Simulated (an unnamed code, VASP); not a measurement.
# BN: VASP beside the unnamed code, part 2 of 2

Wanted: the spread between two codes on one cell, functional and k mesh. Of the first pair: The cell is taken from a series of runs on this material, whose earlier steps may have relaxed, scaled, displaced or heated it; both programs get it as it stands.

VASP 6.6.1 and the unnamed code.

So far: The structure; the unnamed code: relaxation of cell and atoms, r2SCAN; VASP: relaxation of cell and atoms, r2SCAN; Side by side.

### 5. The unnamed code: relaxation, r2SCAN

Level of this step: the unnamed code beside VASP: Kohn-Sham DFT, plane waves, r2SCAN (unnamed code).

This run makes the geometry at which the two programs are then compared.

The structure compared here is the end of the unnamed-code relaxation.

The input, input.yaml:

```yaml
crystal:
  lattice:
    - [1.2244020192, 0.7069086692, 3.3620488003]
    - [-1.2244020192, 0.7069086692, 3.3620488003]
    - [0.0, -1.4138178369, 3.3620486955]
  atoms:
    - { symbol: B, position: [0.0003790228, 0.0003790228, 0.0003790228] }
    - { symbol: "N", position: [0.6671879772, 0.6671879772, 0.6671879772] }
kpoints:
  mp_grid: { grid: [9, 9, 9] }
hamiltonian:
  xc: r2scan
  pseudopotentials: { kind: paw, paw: { folder: soft_1 } }
scf:
  occupations: { method: gaussian, width: 0.02 }
output:
  forces: true
  stress: true
  eigenvalues: true
basis:
  ecutwfc: 600.0
relax:
  adjacent_minimum: "off"
  f_tol: 0.001
  max_steps: 60
  cell: { stress_tol: 0.02, fix: [volume] }
```

The run is started by

```bash
dft run input.yaml --threads 4 --pin off --max-ram 9216MiB --backend cpu --events-out ev --progress --plain --runs-dir out
```

Numbers of over 12 decimals in the logs are rounded to 6 here.

What it wrote:

```text
[...]
Crystal: 2 atoms, lattice volume = 17.460 Å³
Basis set: ecut = 600 eV, 565 PW (Γ), FFT grids on a1−a3, a2−a3, a3, exchange–correlation on 80×80×120 points (64 copies of the dense FFT grid, shifted against one another)
Bands: 8, of which v1, the nominal top of the filled ones, is band 4 counted from 1 (3 counted from 0)
Symmetry: 6 space group operations
[...]
--- Band table (eV; the first three rows and the last of 85) ---
[...]
--- Relaxed structure (4 steps of the walk, 4 accepted, 1 SCFs on fresh bases) ---
[...]
cell:  # Å, volume = 17.4599 Å³
    - [1.247884, 0.720466, 3.236709]
    - [-1.247884, 0.720466, 3.236709]
    - [0, -1.440932, 3.236709]
  atoms:
    - { symbol: B, position: [0.000298212, 0.000298212, 0.000298212] }
    - { symbol: N, position: [0.667269, 0.667269, 0.667269] }
[key lines of the parts left out:]
SCF converged after 5 iterations
Free energy (F): -544.127163 eV
Fermi energy:    7.193260 eV
P = ⅓ Tr σ = 1.8238 GPa (18.238 kbar)
```

Run time: 7.1 s. Hardware: 4 threads of Arm Neoverse V1, shared host; peak memory 0.42 GiB.

### 6. VASP: single point, r2SCAN, pair 2

The same cell, functional, mesh and smearing now go to VASP, with its own data sets.

The input, INCAR:

```
SYSTEM = BN
PREC = Accurate
ENCUT = 660
EDIFF = 1E-06
NELM = 120
ISMEAR = 0
SIGMA = 0.02
LREAL = .FALSE.
ALGO = Normal
METAGGA = R2SCAN
LASPH = .TRUE.
NBANDS = 10
LORBIT = 11
LWAVE = .FALSE.
LCHARG = .FALSE.
ISIF = 2
GGA_COMPAT = .FALSE.
EFERMI = MIDGAP
LMIXTAU = .TRUE.
KPAR = 2
```

The input, POSCAR:

```
BN
1.0
    1.2478840085      0.7204660083      3.2367089509
   -1.2478840085      0.7204660083      3.2367089509
    0.0000000000     -1.4409324965      3.2367088441
B N
1 1
Direct
    0.0002982124      0.0002982124      0.0002982124
    0.6672687876      0.6672687876      0.6672687876
```

The input, KPOINTS:

```
Automatic mesh
0
Gamma
9 9 9
0 0 0
```

Potentials, in the order of the species: B and N (PBE family, release 64).

The run is started by

```bash
mpirun -np 2 vasp_std
```

What it wrote:

```text
[banner, memory and clock lines left out]
running    2 mpi-ranks, on    1 nodes
[...]
[... a notice as in an earlier step ...]

 LDA part: xc-table for (None), standard interpolation
 POSCAR, INCAR and KPOINTS ok, starting setup
[...]
entering main loop
       N       E                     dE             d eps       ncg     rms          rms(c)
DAV:   1     0.171557126914E+02    0.17156E+02   -0.55100E+03  1700   0.938E+02
DAV:   2    -0.222561327179E+02   -0.39412E+02   -0.38254E+02  2008   0.214E+02
DAV:   3    -0.233286665628E+02   -0.10725E+01   -0.10707E+01  2162   0.333E+01
DAV:   4    -0.233319430122E+02   -0.32764E-02   -0.32761E-02  1966   0.178E+00
[...]
DAV:  15    -0.192945433736E+02   -0.84813E-05   -0.11828E-05  1772   0.375E-02    0.290E-03
DAV:  16    -0.192945479680E+02   -0.45944E-05   -0.91918E-06  1738   0.257E-02    0.411E-03
DAV:  17    -0.192945487994E+02   -0.83138E-06   -0.19186E-06  1792   0.128E-02
   1 F= -.19294549E+02 E0= -.19294549E+02  d E =0.000000E+00
```

Parts of OUTCAR (step 6):

```text
  Total        0.3258166      0.3258166      0.1792140      0.0000000      0.0000000      0.0000000
  in kB       29.8979231     29.8979231     16.4452283      0.0000000      0.0000007      0.0000000
  external PRESSURE =      25.4136915 kB  Pullay stress =       0.0000000 kB

 POSITION                                       TOTAL-FORCE (eV/Angst)
 -----------------------------------------------------------------------------------
      0.00000     -0.00000      0.00290         0.000000      0.000000     -0.000728
      0.00000     -0.00000      6.47926         0.000000     -0.000000      0.000728
 -----------------------------------------------------------------------------------
    total drift:                                0.000000      0.000000     -0.000283

  FREE ENERGIE OF THE ION-ELECTRON SYSTEM (eV)
  ---------------------------------------------------
  free  energy   TOTEN  =       -19.2945487994 eV

  energy  without entropy=      -19.2945487994  energy(sigma->0) =      -19.29454880

[... 1 part as in an earlier step ...]

[... 2 further parts left out ...]
[key lines of the parts left out:]
E-fermi :   4.6777
```

The run ends at a pressure of 2.54 GPa, with forces up to 7.3e-4 eV/Å.

### 7. Comparison

What differs besides the data sets and the points named for the pairs above, as far as they apply: the unnamed code's pressure holds a Pulay correction, VASP's none. Total energies have different zeros and are not compared.

The two programs side by side:

| quantity | unnamed code | VASP | difference |
| --- | --- | --- | --- |
| pressure (GPa) | 1.82 | 2.54 | -0.72 |
| gap on the k mesh (eV) | 4.860 | 4.897 | -0.037 |

A gap on the mesh is an upper bound, since the band edges may lie between its points.

### 8. The unnamed code: relaxation, r2SCAN

This run makes the geometry at which the two programs are then compared. The cell compared in this pair holds 18.20 Å³, against 17.46 Å³ for the pair before.

The structure compared here is the end of the unnamed-code relaxation.

input.yaml, as its differences from that of step 5:

```diff
@@ -2,5 +2,5 @@
   lattice:
-    - [1.2244020192, 0.7069086692, 3.3620488003]
-    - [-1.2244020192, 0.7069086692, 3.3620488003]
-    - [0.0, -1.4138178369, 3.3620486955]
+    - [1.2415287411, 0.7167967844, 3.4090765526]
+    - [-1.2415287411, 0.7167967844, 3.4090765526]
+    - [0.0, -1.4335940742, 3.4090764464]
   atoms:
```

The run is started by

```bash
dft run input.yaml --threads 4 --pin off --max-ram 9216MiB --backend cpu --events-out ev --progress --plain --runs-dir out
```

What it wrote:

```text
[...]
Crystal: 2 atoms, lattice volume = 18.203 Å³
Basis set: ecut = 600 eV, 607 PW (Γ), FFT grids on a1−a3, a2−a3, a3, exchange–correlation on 80×80×120 points (64 copies of the dense FFT grid, shifted against one another)
Bands: 8, of which v1, the nominal top of the filled ones, is band 4 counted from 1 (3 counted from 0)
Symmetry: 6 space group operations
[...]
--- Band table (eV; the first three rows and the last of 85) ---
[...]
--- Relaxed structure (4 steps of the walk, 4 accepted, 1 SCFs on fresh bases) ---
[...]
cell:  # Å, volume = 18.2029 Å³
    - [1.249360, 0.721318, 3.366470]
    - [-1.249360, 0.721318, 3.366470]
    - [-6.65151022203874e-19, -1.442637, 3.366470]
  atoms:
    - { symbol: B, position: [0.000359857, 0.000359857, 0.000359857] }
    - { symbol: N, position: [0.667207, 0.667207, 0.667207] }
[key lines of the parts left out:]
SCF converged after 5 iterations
Free energy (F): -544.132179 eV
Fermi energy:    6.794734 eV
P = ⅓ Tr σ = 0.4696 GPa (4.696 kbar)
```

Elapsed: 7.3 s, on 4 threads of Arm Neoverse V1, shared host; peak memory 0.43 GiB.

### 9. VASP: single point, r2SCAN, pair 3

The same cell, functional, mesh and smearing now go to VASP, with its own data sets.

INCAR is that of step 6.

The input, POSCAR:

```
BN
1.0
    1.2493604620      0.7213184328      3.3664703482
   -1.2493604620      0.7213184328      3.3664703482
    0.0000000000     -1.4426373645      3.3664702413
B N
1 1
Direct
    0.0003598574      0.0003598574      0.0003598574
    0.6672071426      0.6672071426      0.6672071426
```

KPOINTS is that of step 6.

The run is started by

```bash
mpirun -np 2 vasp_std
```

What it wrote:

```text
[... set-up lines as in an earlier step ...]
 entering main loop
       N       E                     dE             d eps       ncg     rms          rms(c)
DAV:   1     0.167295945784E+02    0.16730E+02   -0.54766E+03  1708   0.929E+02
DAV:   2    -0.222579681314E+02   -0.38988E+02   -0.37561E+02  2016   0.210E+02
DAV:   3    -0.233565894210E+02   -0.10986E+01   -0.10963E+01  2084   0.331E+01
DAV:   4    -0.233602518675E+02   -0.36624E-02   -0.36622E-02  1964   0.192E+00
[...]
DAV:  15    -0.192999802545E+02   -0.19538E-04   -0.14734E-05  1734   0.393E-02    0.484E-03
DAV:  16    -0.192999843671E+02   -0.41126E-05   -0.14256E-05  1734   0.307E-02    0.281E-03
DAV:  17    -0.192999853219E+02   -0.95477E-06   -0.13544E-06  1782   0.127E-02
   1 F= -.19299985E+02 E0= -.19299985E+02  d E =0.000000E+00
```

OUTCAR, selected parts (step 9):

```text
  Total        0.1792676      0.1792676      0.0334980      0.0000000      0.0000000      0.0000000
  in kB       15.7787067     15.7787067      2.9484142      0.0000000      0.0000006      0.0000000
  external PRESSURE =      11.5019425 kB  Pullay stress =       0.0000000 kB

 POSITION                                       TOTAL-FORCE (eV/Angst)
 -----------------------------------------------------------------------------------
      0.00000     -0.00000      0.00363         0.000000      0.000000     -0.000792
      0.00000     -0.00000      6.73840         0.000000     -0.000000      0.000792
 -----------------------------------------------------------------------------------
    total drift:                               -0.000000      0.000000     -0.000037

  FREE ENERGIE OF THE ION-ELECTRON SYSTEM (eV)
  ---------------------------------------------------
  free  energy   TOTEN  =       -19.2999853219 eV

  energy  without entropy=      -19.2999853219  energy(sigma->0) =      -19.29998532

[... 1 part as in an earlier step ...]

[... 2 further parts left out ...]
[key lines of the parts left out:]
E-fermi :   4.3832
```

The run ends at a pressure of 1.15 GPa, with forces up to 7.9e-4 eV/Å.

### 10. Comparison

Compared:

| quantity | unnamed code | VASP | difference |
| --- | --- | --- | --- |
| pressure (GPa) | 0.47 | 1.15 | -0.68 |
| gap on the k mesh (eV) | 4.916 | 4.954 | -0.038 |

A gap on the mesh is an upper bound, since the band edges may lie between its points.

### 11. What came out

```json
{
  "difference in edge a after relaxation, in the typed setting (relaxation of cell and atoms, r2SCAN)": "0.32 %",
  "difference in gap on the k mesh (single point, r2SCAN, pair 2)": "-0.037 eV",
  "difference in pressure (single point, r2SCAN, pair 2)": "-0.72 GPa",
  "difference in gap on the k mesh (single point, r2SCAN, pair 3)": "-0.038 eV",
  "difference in pressure (single point, r2SCAN, pair 3)": "-0.68 GPa"
}
```

In words: The difference in pressure is -0.72 GPa (single point, r2SCAN, pair 2), within the 1 GPa picked in this series as the mark of a large difference. 5 further pairs of this series are not shown here. How closely two codes agree says nothing of how well the functional describes the real material.

[Lines on the potential files, build, host, timing and source positions are cut from VASP's logs without a mark.]

[Logs are printed without paths, hosts, clocks, repeated set-up lines and the standing remarks that a program may print on its own settings, such as how far it seeks lower states.]

[Hosts, paths, dates, database ids (printed as entryN), source tags and the programs' standing remarks are cut or masked in the printed files.]

[VASP runs that did not converge can be left out without a line of their own.]
